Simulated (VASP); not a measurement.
Crystal: MgTiH4.

```
Mg Ti H
1.0
     3.14898    0.00000    0.00000
     0.00000    3.14898    0.00000
     0.00000    0.00000    4.69772
Mg Ti H
1 1 4
Direct
  0.50000 0.50000 0.50000
  0.00000 0.00000 0.00000
  0.00000 0.50000 0.76448
  0.50000 0.00000 0.76448
  0.00000 0.50000 0.23552
  0.50000 0.00000 0.23552
```

The cell comes from a database or a generator and needn't be the stable form of this composition.

Base run:

```yaml
Program: VASP 6.6.1
Functional: BLYP
Potentials_or_basis: VASP PAW PBE potentials, release 64 (Mg, Ti_sv, H)
Cutoff: 520 eV
k_mesh: 7 × 7 × 5
Occupations: fermi-dirac, width 0.15 eV
Spin: no spin polarisation
```

Its results: band gap on the k mesh none (metal or under the smearing width); pressure 3.1 GPa; largest force 0.085 eV/Å.

**Question.** The run is repeated on the same cell with these changes: functional from BLYP to LDA; potentials or basis from VASP PAW PBE potentials, release 64 (Mg, Ti_sv, H) to VASP PAW LDA potentials, release 64 (Mg, Ti_sv, H). What comes out?

**Answer.** Band gap on the k mesh none (metal or under the smearing width); pressure -5.5 GPa; largest force 0.108 eV/Å.

Caveats: the PAW data sets were made with another functional, which shifts forces and pressure a little (some runs).

Wall time of the runs with 6 atoms in the input: LDA single point, 10 s; BLYP single point, 21 s. They ran on one MPI rank of Intel Xeon 6975P-C (Granite Rapids). Launch command: `mpirun -np 1 vasp_std > vasp.out`. The times give a sense of scale, and aren't a controlled comparison. The hosts were shared with other jobs.
